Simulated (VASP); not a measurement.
# ZrPt3 (Pm-3m) in VASP: single point with PBEsol

Aim: the single point of ZrPt3 with PBEsol.

Program: VASP 6.6.1. These are calculated values, not measurements. Logs are shortened: lines on timing, memory, paths and dates and some standing lists are left out, and cuts for length are marked.

## Step 1: The cell of the first run

Symmetry: Pm-3m, No. 221, cubic system. Conventional cell: a = 3.990 Å, b = 3.990 Å, c = 3.990 Å, α = 90.00°, β = 90.00°, γ = 90.00°. Zr (site symmetry m-3m) has 12 Pt at 2.82 Å within 3.7 Å. Within 3.7 Å of Pt (site symmetry 4/mmm) lie 4 Zr at 2.82 Å and 8 Pt at 2.82 Å.

## Step 2: Single point, PBEsol

INCAR

```
SYSTEM = ZrPt3
PREC = Accurate ; ENCUT = 500
EDIFF = 1E-6 ; ISMEAR = -1
SIGMA = 0.05 ; LREAL = .FALSE.
LASPH = .TRUE. ; NELM = 120
ALGO = Normal ; ISIF = 2
LWAVE = .FALSE. ; LCHARG = .FALSE.
GGA = PS ; NBANDS = 29
GGA_COMPAT = .FALSE.
```

KPOINTS

```
regular mesh
0
G
  6 6 6
  0 0 0
```

POSCAR

```
ZrPt3
1.0
    3.9900000000      0.0000000000      0.0000000000
    0.0000000000      3.9900000000      0.0000000000
    0.0000000000      0.0000000000      3.9900000000
Zr Pt
1 3
Direct
    0.0000000000      0.0000000000      0.0000000000
    0.0000000000      0.5000000000      0.5000000000
    0.5000000000      0.0000000000      0.5000000000
    0.5000000000      0.5000000000      0.0000000000
```

Potentials or basis: VASP PAW PBE potentials, release 64 (Zr_sv, Pt).

Run with:

```sh
> cat potpaw_PBE.64/Zr_sv/POTCAR potpaw_PBE.64/Pt/POTCAR > POTCAR
> mpirun -np 1 vasp_std > vasp.out
```

OUTCAR:

```text
SYSTEM = ZrPt3
   PREC = Accurate
   ENCUT = 500
   EDIFF = 1E-6
   ISMEAR = -1
   LREAL = .FALSE.
   LASPH = .TRUE.
   NELM = 120
   ISIF = 2
   GGA = PS

 ion  position               nearest neighbor table
   1  0.000  0.000  0.000-   2 2.82   3 2.82   4 2.82   2 2.82   3 2.82   2 2.82   4 2.82   2 2.82
                             3 2.82   4 2.82   3 2.82   4 2.82
   2  0.000  0.500  0.500-   1 2.82   3 2.82   4 2.82   1 2.82   4 2.82   1 2.82   3 2.82   1 2.82
                             3 2.82   4 2.82   4 2.82   3 2.82
   3  0.500  0.000  0.500-   1 2.82   2 2.82   4 2.82   1 2.82   4 2.82   2 2.82   4 2.82   4 2.82
                             1 2.82   2 2.82   1 2.82   2 2.82
   4  0.500  0.500  0.000-   1 2.82   2 2.82   3 2.82   2 2.82   3 2.82   1 2.82   3 2.82   3 2.82
                             1 2.82   2 2.82   2 2.82   1 2.82

  LATTYP: Found a simple cubic cell.
 ALAT       =     3.9900000000

  Lattice vectors:

 A1 = (   3.9900000000,   0.0000000000,   0.0000000000)
 A2 = (   0.0000000000,   3.9900000000,   0.0000000000)
 A3 = (   0.0000000000,   0.0000000000,   3.9900000000)

Analysis of symmetry for initial positions (statically):
=====================================================================
 Subroutine PRICEL returns:
 Original cell was already a primitive cell.

 Routine SETGRP: Setting up the symmetry group for a
 simple cubic supercell.

 Subroutine GETGRP returns: Found 48 space group operations
 (whereof 48 operations were pure point group operations)
 out of a pool of 48 trial point group operations.

The static configuration has the point symmetry O_h .

Analysis of symmetry for dynamics (positions and initial velocities):
=====================================================================
 Subroutine PRICEL returns:
 Original cell was already a primitive cell.

 Routine SETGRP: Setting up the symmetry group for a
 simple cubic supercell.

 Subroutine GETGRP returns: Found 48 space group operations
 (whereof 48 operations were pure point group operations)
 out of a pool of 48 trial point group operations.

The dynamic configuration has the point symmetry O_h .

 Subroutine INISYM returns: Found 48 space group operations
 (whereof 48 operations are pure point group operations),
 and found     1 'primitive' translations

----------------------------------------------------------------------------------------

                                     Primitive cell

  volume of cell :      63.5212

  direct lattice vectors                    reciprocal lattice vectors
     3.990000000  0.000000000  0.000000000     0.250626566  0.000000000  0.000000000
     0.000000000  3.990000000  0.000000000     0.000000000  0.250626566  0.000000000
     0.000000000  0.000000000  3.990000000     0.000000000  0.000000000  0.250626566

  length of vectors
     3.990000000  3.990000000  3.990000000     0.250626566  0.250626566  0.250626566

  position of ions in fractional coordinates (direct lattice)
     0.000000000  0.000000000  0.000000000
     0.000000000  0.500000000  0.500000000
     0.500000000  0.000000000  0.500000000
     0.500000000  0.500000000  0.000000000

  ion indices of the primitive-cell ions
   primitive index   ion index
                 1           1
                 2           2
                 3           3
                 4           4

----------------------------------------------------------------------------------------

 KPOINTS: regular mesh

Automatic generation of k-mesh.
 Grid dimensions read from file:
 generate k-points for:    6    6    6

 Generating k-lattice:

  Cartesian coordinates                     Fractional coordinates (reciprocal lattice)
     0.041771094  0.000000000  0.000000000     0.166666667  0.000000000  0.000000000
     0.000000000  0.041771094  0.000000000     0.000000000  0.166666667  0.000000000
     0.000000000  0.000000000  0.041771094     0.000000000  0.000000000  0.166666667

  Length of vectors
     0.041771094  0.041771094  0.041771094

  Shift w.r.t. Gamma in fractional coordinates (k-lattice)
     0.000000000  0.000000000  0.000000000

 Subroutine IBZKPT returns following result:
 ===========================================

 Found     20 irreducible k-points:

 Following reciprocal coordinates:
            Coordinates               Weight
  0.000000  0.000000  0.000000      1.000000
  0.166667  0.000000  0.000000      6.000000
  0.333333  0.000000  0.000000      6.000000
  0.500000  0.000000  0.000000      3.000000
  0.166667  0.166667  0.000000     12.000000
  0.333333  0.166667  0.000000     24.000000
[... 12 lines left out ...]
  0.500000  0.500000  0.333333      6.000000
  0.500000  0.500000  0.500000      1.000000
   k-points           NKPTS =     20   k-points in BZ     NKDIM =     20   number of bands    NBANDS=     29
   number of dos      NEDOS =    301   number of ions     NIONS =      4
   total plane-waves  NPLWV =  27000
   dimension x,y,z NGX =    30 NGY =   30 NGZ =   30
   dimension x,y,z NGXF=    60 NGYF=   60 NGZF=   60
   ions per type =               1   3
   NGX,Y,Z   is equivalent  to a cutoff of  12.50, 12.50, 12.50 a.u.
   NGXF,Y,Z  is equivalent  to a cutoff of  25.00, 25.00, 25.00 a.u.
 SYSTEM =  ZrPt3
   PREC   = accura    normal or accurate (medium, high low for compatibility)
   ISTART =      0    job   : 0-new  1-cont  2-samecut
   ICHARG =      2    charge: 1-file 2-atom 10-const
   ISPIN  =      1    spin polarized calculation?
   LNONCOLLINEAR =      F non collinear calculations
   LSORBIT =      F    spin-orbit coupling
   LASPH  =      T    aspherical Exc in radial PAW
   ENCUT  =  500.0 eV  36.75 Ry    6.06 a.u.   7.27  7.27  7.27*2*pi/ulx,y,z
   NELM   =    120;   NELMIN=  2; NELMDL= -5     # of ELM steps
   EDIFF  = 0.1E-05   stopping-criterion for ELM
   LREAL  =      F    real-space projection
   EDIFFG = 0.1E-04   stopping-criterion for IOM
   NSW    =      0    number of steps for IOM
   IBRION =     -1    ionic relax: 0-MD 1-quasi-New 2-CG
   NFREE  =      0    steps in history (QN), initial steepest desc. (CG)
   ISIF   =      2    stress and relaxation
   ISYM   =      2    0-nonsym 1-usesym 2-fastsym
   POTIM  = 0.5000    time-step for ionic-motion
   TEBEG  =    0.0;   TEEND  =   0.0 temperature during run
   PSTRESS=    0.0 pullay stress
   NELECT =      42.0000    total number of electrons
   NUPDOWN=      -1.0000    fix difference up-down
   EMIN   =  10.00;   EMAX   =-10.00  energy-range for DOS
   EFERMI =   0.00;   METHOD = LEGACY
   ISMEAR =    -1;   SIGMA  =   0.05  broadening in eV -4-tet -1-fermi 0-gaus
   EFERMI_NEDOS =   21; number of points for ismear=-14 and -15
   IALGO  =     38    algorithm
   IMIX   =      4    mixing-type and parameters
     AMIX     =   0.40;   BMIX     =  1.00
     AMIX_MAG =   1.60;   BMIX_MAG =  1.00
  volume/ion in A,a.u.               =      15.88       107.17
  Fermi-wavevector in a.u.,A,eV,Ry     =   1.426215  2.695156 27.675468  2.034090
  Thomas-Fermi vector in A             =   2.546516
   LORBIT       =      0    0 simple, 1 ext, 2 COOP (PROOUT), +10 PAW based schemes
   GGA     = PS    functional components
   LHFCALC =     F    Hartree Fock is set to
   AEXX    =    0.0000 exact exchange contribution
   IVDW    =     0    specifies the selected vdW correction
   LEPSILON=     F    determine dielectric tensor
   LRPA    =     F    only Hartree local field effects (RPA)
 non-spin polarized calculation
  energy-cutoff  :      500.00
  volume of cell :       63.52
 maximum number of plane-waves:      1640
 NGX is ok and might be reduce to    30
   NGX = 15   NGY = 15   NGZ = 15

 number of electron      42.0000007 magnetization

 Free energy of the ion-electron system (eV)
  ---------------------------------------------------
  ext. energy  EPLUGINS =         0.00000000
  ---------------------------------------------------
  free energy    TOTEN  =       -34.19602308 eV

  energy without entropy =      -34.19420561  energy(sigma->0) =      -34.19511434

 E-fermi :  11.9273     XC(G=0): -13.2693

 val. band max:       11.8403876993   @ k =   0.1667   0.0000   0.0000
 cond. band min:      12.1455686763   @ k =   0.5000   0.0000   0.0000
 fundamental gap:      0.3051809769
 Fermi energy:        11.9273125549

 k-point     1 :       0.0000    0.0000    0.0000
  band No.  band energies     occupation
      1     -37.6651      2.00000
      2     -15.7336      2.00000
      3     -15.7336      2.00000
      4     -15.7336      2.00000
      5       2.0333      2.00000
      6       4.6850      2.00000
[... 21 lines left out ...]
     28      15.9929      0.00000
     29      20.9270      0.00000

 k-point     2 :       0.1667    0.0000    0.0000
  band No.  band energies     occupation
      1     -37.6637      2.00000
      2     -15.7609      2.00000
      3     -15.7374      2.00000
      4     -15.7374      2.00000
      5       2.4064      2.00000
      6       4.8793      2.00000
[... 21 lines left out ...]
     28      16.6331      0.00000
     29      18.9964      0.00000

 k-point     3 :       0.3333    0.0000    0.0000
  band No.  band energies     occupation
      1     -37.6608      2.00000
      2     -15.8149      2.00000
      3     -15.7450      2.00000
      4     -15.7450      2.00000
      5       3.4215      2.00000
      6       5.2184      2.00000
[... 21 lines left out ...]
     28      18.4801      0.00000
     29      18.4801      0.00000

 k-point     4 :       0.5000    0.0000    0.0000
  band No.  band energies     occupation
      1     -37.6593      2.00000
      2     -15.8417      2.00000
      3     -15.7487      2.00000
      4     -15.7487      2.00000
      5       4.3934      2.00000
      6       5.1110      2.00000
[... 21 lines left out ...]
     28      20.2425      0.00000
     29      20.2425      0.00000

 k-point     5 :       0.1667    0.1667    0.0000
  band No.  band energies     occupation
      1     -37.6624      2.00000
      2     -15.7699      2.00000
      3     -15.7539      2.00000
      4     -15.7411      2.00000
      5       2.7561      2.00000
      6       5.1357      2.00000
[... 21 lines left out ...]
     28      17.6980      0.00000
     29      18.7770      0.00000
[... 382 lines left out ...]
     28      16.0956      0.00000
     29      18.9915      0.00000

 k-point    18 :       0.5000    0.3333    0.3333
  band No.  band energies     occupation
      1     -37.6570      2.00000
      2     -15.7981      2.00000
      3     -15.7905      2.00000
      4     -15.7750      2.00000
      5       4.6650      2.00000
      6       4.8787      2.00000
[... 21 lines left out ...]
     28      16.4896      0.00000
     29      18.5198      0.00000

 k-point    19 :       0.5000    0.5000    0.3333
  band No.  band energies     occupation
      1     -37.6569      2.00000
      2     -15.7908      2.00000
      3     -15.7908      2.00000
      4     -15.7780      2.00000
      5       4.6934      2.00000
      6       4.7045      2.00000
[... 21 lines left out ...]
     28      15.9464      0.00000
     29      19.3799      0.00000

 k-point    20 :       0.5000    0.5000    0.5000
  band No.  band energies     occupation
      1     -37.6570      2.00000
      2     -15.7833      2.00000
      3     -15.7833      2.00000
      4     -15.7833      2.00000
      5       4.4597      2.00000
      6       4.4597      2.00000
[... 21 lines left out ...]
     28      15.2031      0.00000
     29      19.1959      0.00000

------------------------ aborting loop because EDIFF is reached ----------------------------------------

  FORCE on cell =-STRESS in cart. coord.  units (eV):
  Direction    XX          YY          ZZ          XY          YZ          ZX
  --------------------------------------------------------------------------------------
  -------------------------------------------------------------------------------------
  Total        0.4670465      0.4670465      0.4670465     -0.0000000      0.0000000     -0.0000000
  in kB       11.7801835     11.7801835     11.7801835     -0.0000000      0.0000000     -0.0000000
  external PRESSURE =      11.7801835 kB  Pullay stress =       0.0000000 kB

 VOLUME and BASIS-vectors are now :
 -----------------------------------------------------------------------------
  energy-cutoff  :      500.00
  volume of cell :       63.52
      direct lattice vectors                 reciprocal lattice vectors
     3.990000000  0.000000000  0.000000000     0.250626566  0.000000000  0.000000000
     0.000000000  3.990000000  0.000000000     0.000000000  0.250626566  0.000000000
     0.000000000  0.000000000  3.990000000     0.000000000  0.000000000  0.250626566

 POSITION                                       TOTAL-FORCE (eV/Angst)
 -----------------------------------------------------------------------------------
      0.00000      0.00000      0.00000         0.000000      0.000000      0.000000
      0.00000      1.99500      1.99500         0.000000      0.000000      0.000000
      1.99500      0.00000      1.99500         0.000000      0.000000      0.000000
      1.99500      1.99500      0.00000         0.000000      0.000000      0.000000
 -----------------------------------------------------------------------------------
    total drift:                                0.000000      0.000000     -0.000000

  FREE ENERGIE OF THE ION-ELECTRON SYSTEM (eV)
  ---------------------------------------------------
  free  energy   TOTEN  =       -34.1960230764 eV

  energy  without entropy=      -34.1942056111  energy(sigma->0) =      -34.19511434
```

Wall time 74 s (1 thread of Intel Xeon 8259CL, shared host); peak memory 0.15 GiB.

What came out:

```
Free energy            : -34.1960 eV
Pressure               : 1.2 GPa
Band gap on the k mesh : zero (bands 21 and 22 overlap by 1.91 eV)
```

Levels at points of the mesh, in eV from the Fermi level:
| k point | band 17 | band 18 | band 19 | band 20 | band 21 | band 22 | band 23 | band 24 | band 25 | band 26 |
| --- | --- | --- | --- | --- | --- | --- | --- | --- | --- | --- |
| (0.00, 0.00, 0.00) | -0.85 | -0.27 | -0.27 | -0.27 | 1.73 | 1.73 | 1.73 | 2.41 | 2.41 | 4.07 |
| (0.50, 0.00, 0.00) | -2.84 | -2.77 | -2.77 | -1.58 | -0.26 | 0.22 | 0.22 | 1.52 | 1.63 | 3.88 |
| (0.50, 0.50, 0.00) | -3.13 | -3.13 | -2.81 | -2.60 | -2.34 | 0.97 | 0.97 | 1.16 | 1.16 | 1.59 |
| (0.50, 0.50, 0.50) | -1.14 | -0.74 | -0.74 | -0.74 | -0.18 | -0.18 | -0.18 | 1.65 | 1.65 | 1.65 |

Caveat: the PAW data sets were made with another functional, which shifts forces and pressure a little; spin-orbit coupling is left out, which moves the levels of the heavy elements.

The gap in the log of VASP goes by the Fermi energy; the results here count the filled bands.